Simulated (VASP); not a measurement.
# MgTl (Fm-3m) in VASP: single point with r2SCAN

Aim: the single point of MgTl with r2SCAN.

Everything below comes from runs of VASP 6.6.1. Logs are shortened: lines on timing, memory, paths and dates and some standing lists are left out, and cuts for length are marked.

## Step 1: The cell of the first run

It takes space group Fm-3m (No. 225, cubic). The conventional cell has a = 5.770 Å, b = 5.770 Å, c = 5.770 Å, α = 90.00°, β = 90.00°, γ = 90.00°. Mg (site symmetry m-3m) has 6 Tl at 2.89 Å within 3.8 Å. Tl (site symmetry m-3m) has 6 Mg at 2.89 Å within 3.8 Å.

## Step 2: Single point, r2SCAN

The input, POSCAR:

```
MgTl
1.0
    3.8468018826      0.9617004707      0.9617004707
    0.9617004707      3.8468018826      0.9617004707
    0.9617004707      0.9617004707      3.8468018826
Mg Tl
1 1
Direct
    0.0000000000      0.0000000000      0.0000000000
    0.5000000000      0.5000000000      0.5000000000
```

The input, INCAR.step1:

```
PREC     = Accurate       # precision mode
ENCUT    = 520            # plane-wave cutoff, eV
ISMEAR   = 0              # smearing method
SIGMA    = 0.15           # smearing width, eV
LREAL    = F              # projectors in reciprocal space
LASPH    = T              # aspherical terms in the spheres
NELM     = 80             # most SCF steps
NBANDS   = 14             # bands
GGA      = PE             # functional
ALGO     = Normal         # electronic algorithm
EDIFF    = 1E-4           # SCF threshold, eV
LWAVE    = T              # write WAVECAR
LCHARG   = F              # write CHGCAR
```

The input, INCAR.step2:

```
PREC     = Accurate       # precision mode
ENCUT    = 520            # plane-wave cutoff, eV
EDIFF    = 1E-6           # SCF threshold, eV
ISMEAR   = 0              # smearing method
SIGMA    = 0.15           # smearing width, eV
LREAL    = F              # projectors in reciprocal space
LASPH    = T              # aspherical terms in the spheres
NELM     = 80             # most SCF steps
ALGO     = Normal         # electronic algorithm
ISIF     = 2              # what is computed and relaxed
LWAVE    = F              # write WAVECAR
LCHARG   = F              # write CHGCAR
METAGGA  = R2SCAN         # meta-GGA
LMIXTAU  = T            
NBANDS   = 14             # bands
ISTART   = 1
```

The input, KPOINTS:

```
regular mesh
0
Gamma
  14 14 14
```

Potentials or basis: VASP PAW PBE potentials, release 64 (Mg, Tl_d).

Started as:

```sh
> cat potpaw_PBE.64/Mg/POTCAR potpaw_PBE.64/Tl_d/POTCAR > POTCAR
> cp INCAR.step1 INCAR
> mpirun -np 1 vasp_std > vasp.out
> cp INCAR.step2 INCAR
> mpirun -np 1 vasp_std > vasp.out
```

OUTCAR:

```text
PREC = Accurate
   ENCUT = 520
   EDIFF = 1E-6
   ISMEAR = 0
   LREAL = F
   LASPH = T
   NELM = 80
   ISIF = 2
   METAGGA = R2SCAN
   ISTART = 1

 ion  position               nearest neighbor table
   1  0.000  0.000  0.000-   2 2.89   2 2.89   2 2.89   2 2.89   2 2.89   2 2.89
   2  0.500  0.500  0.500-   1 2.89   1 2.89   1 2.89   1 2.89   1 2.89   1 2.89

  LATTYP: Found a face centered cubic cell.
 ALAT       =     5.7702028239

  Lattice vectors:

 A1 = (   3.8468018826,   0.9617004707,   0.9617004707)
 A2 = (   0.9617004707,   3.8468018826,   0.9617004707)
 A3 = (   0.9617004707,   0.9617004707,   3.8468018826)

Analysis of symmetry for initial positions (statically):
=====================================================================
 Subroutine PRICEL returns:
 Original cell was already a primitive cell.

 Routine SETGRP: Setting up the symmetry group for a
 face centered cubic supercell.

 Subroutine GETGRP returns: Found 48 space group operations
 (whereof 48 operations were pure point group operations)
 out of a pool of 48 trial point group operations.

The static configuration has the point symmetry O_h .

Analysis of symmetry for dynamics (positions and initial velocities):
=====================================================================
 Subroutine PRICEL returns:
 Original cell was already a primitive cell.

 Routine SETGRP: Setting up the symmetry group for a
 face centered cubic supercell.

 Subroutine GETGRP returns: Found 48 space group operations
 (whereof 48 operations were pure point group operations)
 out of a pool of 48 trial point group operations.

The dynamic configuration has the point symmetry O_h .

 Subroutine INISYM returns: Found 48 space group operations
 (whereof 48 operations are pure point group operations),
 and found     1 'primitive' translations

----------------------------------------------------------------------------------------

                                     Primitive cell

  volume of cell :      48.0301

  direct lattice vectors                    reciprocal lattice vectors
     3.846801883  0.961700471  0.961700471     0.288840222 -0.057768044 -0.057768044
     0.961700471  3.846801883  0.961700471    -0.057768044  0.288840222 -0.057768044
     0.961700471  0.961700471  3.846801883    -0.057768044 -0.057768044  0.288840222

  length of vectors
     4.080149546  4.080149546  4.080149546     0.300171564  0.300171564  0.300171564

  position of ions in fractional coordinates (direct lattice)
     0.000000000  0.000000000  0.000000000
[... 88 lines left out ...]
   PSTRESS=    0.0 pullay stress
   NELECT =      15.0000    total number of electrons
   NUPDOWN=      -1.0000    fix difference up-down
   EMIN   =  10.00;   EMAX   =-10.00  energy-range for DOS
   EFERMI =   0.00;   METHOD = LEGACY
   ISMEAR =     0;   SIGMA  =   0.15  broadening in eV -4-tet -1-fermi 0-gaus
   EFERMI_NEDOS =   21; number of points for ismear=-14 and -15
   IALGO  =     38    algorithm
   IMIX   =      4    mixing-type and parameters
     AMIX     =   0.40;   BMIX     =  1.00
     AMIX_MAG =   1.60;   BMIX_MAG =  1.00
  volume/ion in A,a.u.               =      24.02       162.06
  Fermi-wavevector in a.u.,A,eV,Ry     =   1.110710  2.098938 16.785202  1.233678
  Thomas-Fermi vector in A             =   2.247265
   LORBIT       =      0    0 simple, 1 ext, 2 COOP (PROOUT), +10 PAW based schemes
   METAGGA = R2SCAN    functional components
   LHFCALC =     F    Hartree Fock is set to
   AEXX    =    0.0000 exact exchange contribution
   IVDW    =     0    specifies the selected vdW correction
   LEPSILON=     F    determine dielectric tensor
   LRPA    =     F    only Hartree local field effects (RPA)
 non-spin polarized calculation
 Gauss-broadening in eV      SIGMA  =   0.15
  energy-cutoff  :      520.00
  volume of cell :       48.03
 maximum number of plane-waves:      1311
   NGX = 15   NGY = 15   NGZ = 15

 number of electron      14.9999994 magnetization

 Free energy of the ion-electron system (eV)
  ---------------------------------------------------
  ext. energy  EPLUGINS =         0.00000000
  ---------------------------------------------------
  free energy    TOTEN  =       -56.95996539 eV

  energy without entropy =      -56.94685959  energy(sigma->0) =      -56.95341249

 E-fermi :   5.4048     XC(G=0): -10.3854

 val. band max:        5.3785864578   @ k =  -0.4286   0.3571   0.1429
 cond. band min:       5.4266520289   @ k =   0.4286   0.2857   0.1429
 fundamental gap:      0.0480655710
 Fermi energy:         5.4047739297

 k-point     1 :       0.0000    0.0000    0.0000
  band No.  band energies     occupation
      1      -7.0022      2.00000
      2      -7.0022      2.00000
      3      -6.9435      2.00000
      4      -6.9435      2.00000
      5      -6.9435      2.00000
      6      -4.6948      2.00000
      7       9.3004      0.00000
      8       9.3004      0.00000
      9       9.3004      0.00000
     10      12.3144      0.00000
     11      13.2951      0.00000
     12      13.2951      0.00000
     13      13.2951      0.00000
     14      14.0030      0.00000
[... 377 lines left out ...]
      1      -7.0541      2.00000
      2      -6.9909      2.00000
      3      -6.9671      2.00000
      4      -6.8737      2.00000
      5      -6.8532      2.00000
      6      -3.6177      2.00000
      7       4.8975      2.00000
      8       7.4882      0.00000
      9       7.8690      0.00000
     10      10.5750      0.00000
     11      12.0707      0.00000
     12      14.3111      0.00000
     13      14.6300      0.00000
     14      15.0883      0.00000

 [... further k-points ...]

------------------------ aborting loop because EDIFF is reached ----------------------------------------

  FORCE on cell =-STRESS in cart. coord.  units (eV):
  Direction    XX          YY          ZZ          XY          YZ          ZX
  --------------------------------------------------------------------------------------
  -------------------------------------------------------------------------------------
  Total        1.3937553      1.3937553      1.3937553      0.0000000      0.0000000      0.0000000
  in kB       46.4926032     46.4926032     46.4926032      0.0000000      0.0000000      0.0000000
  external PRESSURE =      46.4926032 kB  Pullay stress =       0.0000000 kB

 VOLUME and BASIS-vectors are now :
 -----------------------------------------------------------------------------
  energy-cutoff  :      520.00
  volume of cell :       48.03
      direct lattice vectors                 reciprocal lattice vectors
     3.846801883  0.961700471  0.961700471     0.288840222 -0.057768044 -0.057768044
     0.961700471  3.846801883  0.961700471    -0.057768044  0.288840222 -0.057768044
     0.961700471  0.961700471  3.846801883    -0.057768044 -0.057768044  0.288840222

 POSITION                                       TOTAL-FORCE (eV/Angst)
 -----------------------------------------------------------------------------------
      0.00000      0.00000      0.00000         0.000000      0.000000     -0.000000
      2.88510      2.88510      2.88510        -0.000000     -0.000000      0.000000
 -----------------------------------------------------------------------------------
    total drift:                                0.000000      0.000000     -0.000000

  FREE ENERGIE OF THE ION-ELECTRON SYSTEM (eV)
  ---------------------------------------------------
  free  energy   TOTEN  =       -56.9599653922 eV

  energy  without entropy=      -56.9468595949  energy(sigma->0) =      -56.95341249
```

OUTCAR.step1:

```text
PREC = Accurate
   ENCUT = 520
   ISMEAR = 0
   LREAL = F
   LASPH = T
[... 628 lines left out ...]
 -----------------------------------------------------------------------------------
      0.00000      0.00000      0.00000        -0.000000      0.000000      0.000000
      2.88510      2.88510      2.88510         0.000000     -0.000000     -0.000000
 -----------------------------------------------------------------------------------
    total drift:                                0.000000      0.000000     -0.000000

  FREE ENERGIE OF THE ION-ELECTRON SYSTEM (eV)
  ---------------------------------------------------
  free  energy   TOTEN  =        -3.3545248482 eV

  energy  without entropy=       -3.3418336525  energy(sigma->0) =       -3.34817925
```

It took 4.1 min on 1 thread of Oxide Virtual Turin-like, shared host; peak memory 0.19 GiB.

What came out:

```yaml
Free_energy: -56.9600 eV
Pressure: 4.6 GPa
Band_gap_on_the_k_mesh: zero (an odd number of electrons rules out a gap without spin polarisation)
```

Caveat: the cell stands under pressure; the PAW data sets were made with another functional, which shifts forces and pressure a little; spin-orbit coupling is left out, which moves the levels of the heavy elements.

The gap in the log of VASP goes by the Fermi energy; the results here count the filled bands.